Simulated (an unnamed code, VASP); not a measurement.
# Cross-check of InSe between VASP and the unnamed code, part 2 of 2

Wanted: the spread between two codes on one cell, functional and k mesh. The cell is taken from a series of VASP runs on this material, whose earlier steps may have relaxed, scaled or displaced it; both programs get it as it stands. Other levels of theory on this material are compared in a session of their own.

VASP 6.6.1 and the unnamed code.

So far. Step 2 (VASP: band structure, HSE06): The k-mesh is coarse for exact exchange; levels may shift by about 0.1 eV on a finer one.

## (3) the unnamed code: band structure, HSE06

Level of this step: the unnamed code beside VASP: Kohn-Sham DFT, plane waves, HSE06 (unnamed code).

The unnamed code runs on its default PAW (the set named soft_2) files.

The same cell, functional, mesh and smearing now go to the unnamed code, which takes its cutoff from its data sets.

input.yaml reads:

```yaml
crystal:
  lattice:
    - [4.0473293151, 0.0, 0.0]
    - [-2.0236646576, 3.5050900044, 0.0]
    - [0.0, 0.0, 18.05206491]
  atoms:
    - { symbol: In, position: [0.3333333333, 0.6666666667, 0.07739049] }
    - { symbol: In, position: [0.3333333333, 0.6666666667, 0.92260951] }
    - { symbol: In, position: [0.0, 0.0, 0.42260632] }
    - { symbol: In, position: [0.0, 0.0, 0.57739368] }
    - { symbol: Se, position: [0.3333333333, 0.6666666667, 0.35298428] }
    - { symbol: Se, position: [0.3333333333, 0.6666666667, 0.64701572] }
    - { symbol: Se, position: [0.6666666667, 0.3333333333, 0.14699993] }
    - { symbol: Se, position: [0.6666666667, 0.3333333333, 0.85300007] }
hamiltonian:
  xc: { exchange: pbe, correlation: pbe, exx: { coeff: 0.25, omega: 0.2 } }
  pseudopotentials: { kind: paw }
kpoints:
  mp_grid: { grid: [4, 4, 1] }
  band_path:
    path:
      - [0.0, 0.0, 0.0]
      - [0.42857, 0.0, 0.0]
      - [0.40476, 0.19048, 0.0]
      - [0.19048, 0.19048, 0.0]
      - [0.0, 0.0, 0.07143]
      - [0.0, 0.0, 0.5]
      - [0.42857, 0.0, 0.5]
      - [0.38095, 0.2381, 0.5]
      - [0.19048, 0.19048, 0.5]
      - [0.5, 0.0, 0.35714]
      - [0.33333, 0.33333, 0.0]
      - [0.33333, 0.33333, 0.5]
    npoints: 1
scf:
  occupations: { method: gaussian, width: 0.03 }
  n_extra_bands: 10
output:
  forces: true
  stress: true
  eigenvalues: true
```

Command:

```console
$ dft run input.yaml --threads 4 --pin off --max-ram 9216MiB --backend cpu --events-out ev --progress --plain --runs-dir out
```

Numbers of over 12 decimals in the logs are rounded to 6 here.

Log:

```text
Warning: output.stress: scf.convergence.dr2_threshold = 1e-7 eV (the SCF's general default) is looser than the 8e-10 eV advised for a printed stress (1e-10 eV for each atom of the cell: 8). What an SCF threshold leaves in a stress goes as its square root, and in the free energy as the threshold itself, and one threshold admits the most on a small cell: [figures from the program's tests cut] Set scf.convergence.dr2_threshold to 8e-10 eV or tighter. The threshold is an SCF's pass mark: one that does not reach it within its budget of iterations ends unconverged, or closes short of it on a stop that the run arms, and scf.convergence.dr2_threshold's page says what that costs each kind of run
Warning: output.stress: scf.exx.energy_threshold = 1e-6 eV is looser than the 8e-8 eV advised for a stress under a hybrid functional (1e-8 eV for each atom of the cell: 8). Every SCF of the exchange loop can meet its threshold on dr2 while the loop round them stops early: no threshold on dr2 bounds what that leaves in the stress. Set scf.exx.energy_threshold to 8e-8 eV or tighter. The threshold is the loop's pass mark: a loop that does not reach it within its budget of cycles ends unconverged, and scf.exx.energy_threshold's page has the law
scf.n_extra_bands = 10 over 58 filled bands (N_el = 116.0): the run solves 68 bands
Engine: dft, x86_64-unknown-linux-gnu
Pseudopotentials: kind: paw
Pseudopotential: In, paw, valence charge 13, recommended cutoff 420 eV (normal), In.paw
Pseudopotential: Se, paw, valence charge 16, recommended cutoff 420 eV (normal), Se.paw
Functional definition: unnamed
  parameter a_1 = 0.25
  parameter omega_1 = 0.2/angstrom
  exchange = pbe_x + (-a_1)*pbe_x_sr(omega_1) + a_1*exact_x_sr(omega_1)
  correlation = pbe_c
Crystal: 8 atoms, lattice volume = 256.091 Å³
Basis set: ecut = 420 eV, 4981 PW (Γ), exchange–correlation on 60×60×250 points (8 copies of the dense FFT grid, shifted against one another)
Bands: 68, of which v1, the nominal top of the filled ones, is band 58 counted from 1 (57 counted from 0)
Symmetry: 12 space group operations
Space group: P-6m2 (ITA 187), of the structure as read, at distance tolerance 6.4e-5 Å
k-points: 4 of 16 (time reversal used)
Non-local potential: In, projectors of the file, l = 0: 2, l = 1: 2, l = 2: 2, l = 3: 2
Non-local potential: Se, projectors of the file, l = 0: 2, l = 1: 2, l = 2: 3, l = 3: 1
PAW form: soft (Blöchl's): semilocal exchange-correlation on the pseudo side does not see the compensation charge
PAW frozen core: In, regenerated for the run's functional, and the local potential with it (the file was generated under x = pbe(κ = 0.804, μ = 0.219515), c = pbe(β = 0.066725))
PAW frozen core: Se, regenerated for the run's functional, and the local potential with it (the file was generated under x = pbe(κ = 0.804, μ = 0.219515), c = pbe(β = 0.066725))
PAW one-centre angular grid: In, 590 points (default); XC on 64 Gauss nodes
PAW one-centre angular grid: Se, 590 points (default); XC on 64 Gauss nodes
Initial density: superposition of atomic densities (neutral atoms: chi_scale 0, normalization atom), corrected by the library's trained network
Initial wavefunctions: pseudopotential atomic-orbital guess
Functional: x = pbe(κ = 0.804, μ = 0.219515), c = pbe(β = 0.066725), warm-up for x = pbe(κ = 0.804, μ = 0.219515) + 0.25 (exact − pbe) at short range (hse, ω = 0.2 Å⁻¹), c = pbe(β = 0.066725)
SCF iter   1: F=—  HF=-44271.709906 eV  |F-HF|=—  |Δ(HF+E_count)|=         —  Δρ=1.27e-3  dr2=5.84e-3  ethr=1.77e-3  ⟨swp⟩=6.5  Hψ=1078  notcnv=0
preconditioner: auto → none  [insulator: Δε(μ)=0.722 eV  Ē_g=13.506 eV  σ=0.030 eV  W_gap=1.00  n_scr=66 (ndim 8)  ℏωp=20.2 eV  f_vac=0.164  D(μ)=0.00/eV (n_scr^D=0)]
SCF iter   2: F=—  HF=-44271.712384 eV  |F-HF|=—  |Δ(HF+E_count)|=   2.48e-3  Δρ=7.41e-4  dr2=7.41e-3  ethr=5.04e-6  ⟨swp⟩=5.2  Hψ=1008  notcnv=0  defer=2
SCF iter   3: F=—  HF=-44271.711228 eV  |F-HF|=—  |Δ(HF+E_count)|=   1.16e-3  Δρ=3.60e-4  dr2=7.77e-4  ethr=5.04e-6  ⟨swp⟩=4.5  Hψ=645  notcnv=0  defer=2
iter 4 solved again at ethr=5.07e-8 eV; its pass at ethr=6.70e-7 eV (dr2=5.88e-5 eV) is discarded
SCF iter   4: F=—  HF=-44271.711358 eV  |F-HF|=—  |Δ(HF+E_count)|=   1.30e-4  Δρ=1.66e-4  dr2=6.34e-5  ethr=5.07e-8  ⟨swp⟩=4.2  Hψ=1189  notcnv=0  defer=1
SCF iter   5: F=-44271.711467 eV  HF=-44271.711453 eV  |F-HF|=1.35e-5  |Δ(HF+E_count)|=   9.50e-5  Δρ=5.72e-5  dr2=8.04e-6  ethr=5.07e-8  ⟨swp⟩=3.5  Hψ=591  notcnv=0  defer=1
SCF 1 stopped early in 5 iterations: F = -44271.711467 eV  dr2 = 8.04e-6
  greatest PAW one-centre occupation: 1.000 electrons in one spin orbital (limit 2), on the Se atom at site 4 (counted from 0), in its partial waves of l = 2
Initial density: handed on by an earlier stage of this run
Initial wavefunctions: those handed on with the density
Functional: x = pbe(κ = 0.804, μ = 0.219515) + 0.25 (exact − pbe) at short range (hse, ω = 0.2 Å⁻¹), c = pbe(β = 0.066725)
Exchange kernel: α = 0.2500, screened, ω = 0.2000 Å⁻¹, Wigner–Seitz truncation, v(0) = 1114.3303 eV·Å³, q-mesh 4×4×1, nearest image of the exchange supercell L = 16.19 Å, pair-density grid 20×20×80, without the augmentation charges, whose exchange is taken in its separable form by FFT convolution over the k-point mesh (sized by the pseudopotential files, 24×24×125 at the most), smooth part of the exact exchange by density-matrix convolution
Frozen-core exchange: fock
SCF iter   1: F=—  HF=-44293.814509 eV  |F-HF|=—  |Δ(HF+E_count)|=         —  Δρ=5.12e-3  dr2=7.68e-2  ethr=6.93e-8  ⟨swp⟩=13.0  Hψ=1626  notcnv=0
preconditioner: auto → none  [insulator: Δε(μ)=1.441 eV  Ē_g=15.475 eV  σ=0.030 eV  W_gap=1.00  n_scr=66 (ndim 8)  ℏωp=20.2 eV  f_vac=0.162  D(μ)=0.00/eV (n_scr^D=0)]
SCF iter   2: F=—  HF=-44293.793543 eV  |F-HF|=—  |Δ(HF+E_count)|=   2.10e-2  Δρ=2.75e-3  dr2=6.27e-2  ethr=6.93e-8  ⟨swp⟩=6.8  Hψ=1326  notcnv=0
SCF iter   3: F=—  HF=-44293.784833 eV  |F-HF|=—  |Δ(HF+E_count)|=   8.71e-3  Δρ=1.34e-3  dr2=1.73e-2  ethr=6.93e-8  ⟨swp⟩=6.0  Hψ=1245  notcnv=0
SCF iter   4: F=—  HF=-44293.813681 eV  |F-HF|=—  |Δ(HF+E_count)|=   2.88e-2  Δρ=1.38e-3  dr2=7.11e-3  ethr=6.93e-8  ⟨swp⟩=5.2  Hψ=1135  notcnv=0
[...]
SCF iter   6: F=—  HF=-44293.812078 eV  |F-HF|=—  |Δ(HF+E_count)|=   2.78e-4  Δρ=1.51e-4  dr2=1.61e-4  ethr=6.93e-8  ⟨swp⟩=4.5  Hψ=778  notcnv=0
SCF iter   7: F=—  HF=-44293.812910 eV  |F-HF|=—  |Δ(HF+E_count)|=   8.32e-4  Δρ=1.41e-4  dr2=2.18e-4  ethr=5.12e-8  ⟨swp⟩=5.0  Hψ=806  notcnv=0
SCF iter   8: F=-44293.812860 eV  HF=-44293.812863 eV  |F-HF|=2.98e-6  |Δ(HF+E_count)|=   4.69e-5  Δρ=1.77e-5  dr2=6.95e-6  ethr=5.12e-8  ⟨swp⟩=4.0  Hψ=608  notcnv=0
SCF 2 stopped early in 8 iterations: F = -44293.812860 eV  dr2 = 6.95e-6
  Residual-converged pass: ⟨swp⟩=4.8  Hψ=905  notcnv=0  max |occ|·‖R‖ = 6.4e-6 eV (tolerance 6.7e-6 eV)  dr2=6.15e-6  dr2_onsite=4.71e-8  max |Δocc| = 4.6e-275
  greatest PAW one-centre occupation: 1.000 electrons in one spin orbital (limit 2), on the Se atom at site 7 (counted from 0), in its partial waves of l = 2
hybrid outer 1: dexx = +3.490e-2 eV, tail = 2.09e-4 eV
Exchange kernel: α = 0.2500, screened, ω = 0.2000 Å⁻¹, Wigner–Seitz truncation, v(0) = 1114.3303 eV·Å³, q-mesh 4×4×1, nearest image of the exchange supercell L = 16.19 Å, pair-density grid 20×20×80, without the augmentation charges, whose exchange is taken in its separable form by FFT convolution over the k-point mesh (sized by the pseudopotential files, 24×24×125 at the most), smooth part of the exact exchange by density-matrix convolution
Frozen-core exchange: fock
SCF iter   1: F=—  HF=-44293.813086 eV  |F-HF|=—  |Δ(HF+E_count)|=         —  Δρ=5.48e-5  dr2=1.27e-5  ethr=9.00e-7  ⟨swp⟩=5.0  Hψ=591  notcnv=0
preconditioner: auto → none  [insulator: Δε(μ)=1.496 eV  Ē_g=15.462 eV  σ=0.030 eV  W_gap=1.00  n_scr=66 (ndim 8)  ℏωp=20.2 eV  f_vac=0.162  D(μ)=0.00/eV (n_scr^D=0)]
SCF iter   2: F=—  HF=-44293.813089 eV  |F-HF|=—  |Δ(HF+E_count)|=   2.88e-6  Δρ=2.80e-5  dr2=1.75e-6  ethr=8.79e-9  ⟨swp⟩=4.0  Hψ=862  notcnv=0
SCF iter   3: F=—  HF=-44293.813091 eV  |F-HF|=—  |Δ(HF+E_count)|=   1.31e-6  Δρ=1.51e-5  dr2=5.56e-7  ethr=1.30e-9  ⟨swp⟩=4.0  Hψ=677  notcnv=0
SCF iter   4: F=—  HF=-44293.813090 eV  |F-HF|=—  |Δ(HF+E_count)|=   8.50e-8  Δρ=3.76e-6  dr2=3.79e-8  ethr=4.32e-10  ⟨swp⟩=3.2  Hψ=579  notcnv=0  defer=2
SCF iter   5: F=—  HF=-44293.813090 eV  |F-HF|=—  |Δ(HF+E_count)|=   4.45e-8  Δρ=1.96e-6  dr2=4.17e-8  ethr=2.80e-11  ⟨swp⟩=4.5  Hψ=775  notcnv=0  defer=2
SCF iter   6: F=—  HF=-44293.813090 eV  |F-HF|=—  |Δ(HF+E_count)|=   7.29e-9  Δρ=7.21e-7  dr2=1.01e-8  ethr=2.80e-11  ⟨swp⟩=4.0  Hψ=580  notcnv=0
SCF iter   7: F=-44293.813090 eV  HF=-44293.813090 eV  |F-HF|=3.49e-10  |Δ(HF+E_count)|=   1.91e-9  Δρ=2.32e-7  dr2=5.20e-10  ethr=7.98e-12  ⟨swp⟩=3.8  Hψ=535  notcnv=0
SCF 3 converged in 7 iterations: F = -44293.813090 eV  dr2 = 5.20e-10
  Residual-converged pass: ⟨swp⟩=3.0  Hψ=720  notcnv=0  max |occ|·‖R‖ = 8.5e-7 eV (tolerance 8.9e-7 eV)  dr2=4.73e-10  dr2_onsite=5.47e-11  max |Δocc| = 4.8e-280
hybrid outer 2: dexx = +2.070e-6 eV, tail = 7.37e-8 eV, Δε = 1.57e-3 eV (about 5.50e-5 eV left of the loop's levels), ΔF = 4.02e-3 eV/Å (tail 7.82e-4)
NSCF: frozen V_eff on 12 k-points
hybrid SCF converged: 2 outer / 15 inner (+5 warm-up), last move |dexx| = 2.07e-6 eV, tail = 7.37e-8 eV
Stability not checked: this state was not tested for a lower state beside it, because the functional holds exact exchange (a hybrid, or Hartree-Fock), whose exchange loop this test does not read (fock_operator; see scf.lower_state_search)
Free energy (F): -44293.813091 eV
Frozen-core exchange: fock
Harris-Foulkes:  -44293.813091 eV  (|F-HF|=3.49e-10)
Internal energy: -44293.813091 eV  (E = F + TS)
E sigma→0 (E₀):  -44293.813091 eV
Fermi energy:    6.232368 eV
--- Per-component energies (eV) ---
  E_band       = -2237.096215
  E_kinetic    = 1442.298934
  E_local      = -16971.341849  (includes V_loc(G=0)·N_el)
  E_nonlocal   = -915.542307
  E_hartree    = 7816.317276
  E_xc         = -1015.295315
  E_vxc        = -628.674005  (∫ρ·V_xc dr)
  E_exx        = -404.046631  (= α·E_x^exact, valence–valence)
  E_paw        = -24142.290665  (= ΣΔE_a)
  E_vpaw       = 11.622421  (= ΣTr[D̂ρ^β])
  E_aug_tail   = -0.002310  (compensation charges beyond the density's cutoff)
  E_ewald      = -10101.677288
  E_core_change = -2.232935  (= ΣΔE_core)
  E_smearing   = -0.000000  (= −TS)
  E_closure    = -0.000002  (closes the sum)
  Σ components = -44293.813091   (vs F -44293.813091, Δ=0.00e0)
--- Forces (eV/Å), atoms counted from 1 ---
  atom   1  In    -0.00000000     0.00000000     0.08131845
  atom   2  In    -0.00000000     0.00000000    -0.08131845
  atom   3  In    -0.00000000     0.00000000    -0.08201266
  atom   4  In    -0.00000000     0.00000000     0.08201266
  atom   5  Se     0.00000000    -0.00000000     0.06146721
  atom   6  Se     0.00000000    -0.00000000    -0.06146721
  atom   7  Se     0.00000000     0.00000000    -0.06118364
  atom   8  Se     0.00000000     0.00000000     0.06118364
  max |Σ_I F_I| component: 1.85e-17 eV/Å
--- Stress (GPa, compression-positive) ---
       -0.015690      -0.000000       0.000000
        0.000000      -0.015690       0.000000
        0.000000       0.000000      -0.065203
  P = ⅓ Tr σ = -0.0322 GPa (-0.322 kbar)
--- Band table (eV) ---
  k-point 0: bands = [... 54 lower, 4.4228, 4.4228, 4.5203, 5.4840, 6.9807, 7.7721, 8.5234, 8.5909, ... 6 higher]
  k-point 1: bands = [... 54 lower, 3.7959, 3.8810, 4.7617, 5.0856, 8.4774, 8.4783, 8.6638, 8.7886, ... 6 higher]
  k-point 2: bands = [... 54 lower, 3.3388, 3.4222, 3.9496, 4.0790, 7.8187, 8.0054, 8.0540, 8.2390, ... 6 higher]
  k-point 3: bands = [... 54 lower, 3.1554, 3.5672, 4.2311, 4.3413, 8.5053, 8.6221, 8.9067, 9.0374, ... 6 higher]
```

The job ended after 82 s (4 threads of Intel Xeon 6975P-C (Granite Rapids), shared host; peak memory 2 GiB; 4.9 min of CPU time).

The column dr2 measures how far the density is from self-consistency, as an energy; F and HF (Harris–Foulkes) agree once it is small.

## (4) Side by side

Known differences besides the potentials themselves: exact exchange at q = 0 is treated differently, which shows on coarse meshes; VASP keeps PBE cores, the unnamed code makes them for the functional; the data sets hold 116 valence electrons in the unnamed code (default PAW (the set named soft_2) files) and 76 in VASP; the cutoff is 420 eV in the unnamed code and 350 eV in VASP; VASP takes a coarser grid for exact exchange (PRECFOCK = Fast). Total energies have different zeros and are not compared.

Compared:

```csv
quantity,unnamed code,VASP,difference
gap over the path points (eV),1.497,1.488,+0.008
```

Forces (eV/Å; atoms numbered as in POSCAR):

```csv
atom,"unnamed code x, y, z","VASP x, y, z"
In1,"0.000, 0.000, 0.081","0.000, 0.000, 0.083"
In2,"0.000, 0.000, -0.081","0.000, 0.000, -0.083"
In3,"0.000, 0.000, -0.082","0.000, 0.000, -0.084"
In4,"0.000, 0.000, 0.082","0.000, 0.000, 0.084"
Se5,"0.000, 0.000, 0.061","0.000, 0.000, 0.063"
Se6,"0.000, 0.000, -0.061","0.000, 0.000, -0.063"
Se7,"0.000, 0.000, -0.061","0.000, 0.000, -0.063"
Se8,"0.000, 0.000, 0.061","0.000, 0.000, 0.063"
```

Levels at points of the path, from each program's valence-band top (eV; 4 filled, then empty):

```csv
k (reciprocal lattice),unnamed code,VASP
0.000 0.000 0.000,-1.06 -1.06 -0.96 0.00 1.50 2.29 3.04,-1.07 -1.07 -0.96 0.00 1.49 2.27 3.04
0.429 0.000 0.000,-2.11 -2.02 -1.39 -1.23 2.33 2.59 2.64,-2.12 -2.02 -1.38 -1.22 2.33 2.60 2.64
0.405 0.190 0.000,-2.16 -1.94 -1.50 -1.49 2.82 2.89 3.24,-2.16 -1.94 -1.49 -1.49 2.82 2.89 3.25
0.190 0.190 0.000,-2.37 -2.00 -0.80 -0.72 3.36 3.40 3.47,-2.37 -2.00 -0.79 -0.71 3.37 3.40 3.47
0.000 0.000 0.071,-1.06 -1.06 -0.95 -0.02 1.51 2.28 3.04,-1.07 -1.07 -0.95 -0.02 1.50 2.27 3.04
0.000 0.000 0.500,-1.08 -1.08 -0.52 -0.51 1.93 1.95 3.08,-1.09 -1.09 -0.52 -0.51 1.92 1.93 3.07
0.429 0.000 0.500,-2.06 -2.06 -1.31 -1.29 2.37 2.42 2.75,-2.06 -2.06 -1.31 -1.28 2.37 2.42 2.75
0.381 0.238 0.500,-2.04 -2.02 -1.53 -1.51 2.81 2.81 3.43,-2.04 -2.02 -1.53 -1.50 2.81 2.82 3.44
0.190 0.190 0.500,-2.27 -2.26 -0.75 -0.74 3.40 3.40 3.50,-2.26 -2.26 -0.74 -0.74 3.40 3.40 3.50
0.500 0.000 0.357,-2.12 -2.08 -1.49 -1.42 2.30 2.41 2.67,-2.12 -2.09 -1.48 -1.41 2.30 2.41 2.67
```

The forces differ by 1.1 meV/Å r.m.s., which is 2.5 % of the r.m.s. force of 0.04 eV/Å (both taken over all components). Among the levels compared at these points, filled levels agree within 10 meV and empty ones within 13 meV.

## (5) What came out

```json
{
 "difference in gap over the path points (band structure, HSE06)": "0.0084 eV"
}
```

The difference in gap over the path points is 0.0084 eV (band structure, HSE06), within the 0.08 eV picked in this series as the mark of a large difference. 10 further runs of this series are not shown here. How closely two codes agree says nothing of how well the functional describes the real material.

[Lines on the potential files, build, host, timing and source positions are cut from VASP's logs without a mark.]

[Logs are printed without paths, hosts, clocks, repeated set-up lines and the standing remarks that a program may print on its own settings, such as how far it seeks lower states.]

[Hosts, paths, dates, database ids (printed as entryN), source tags and the programs' standing remarks are cut or masked in the printed files.]
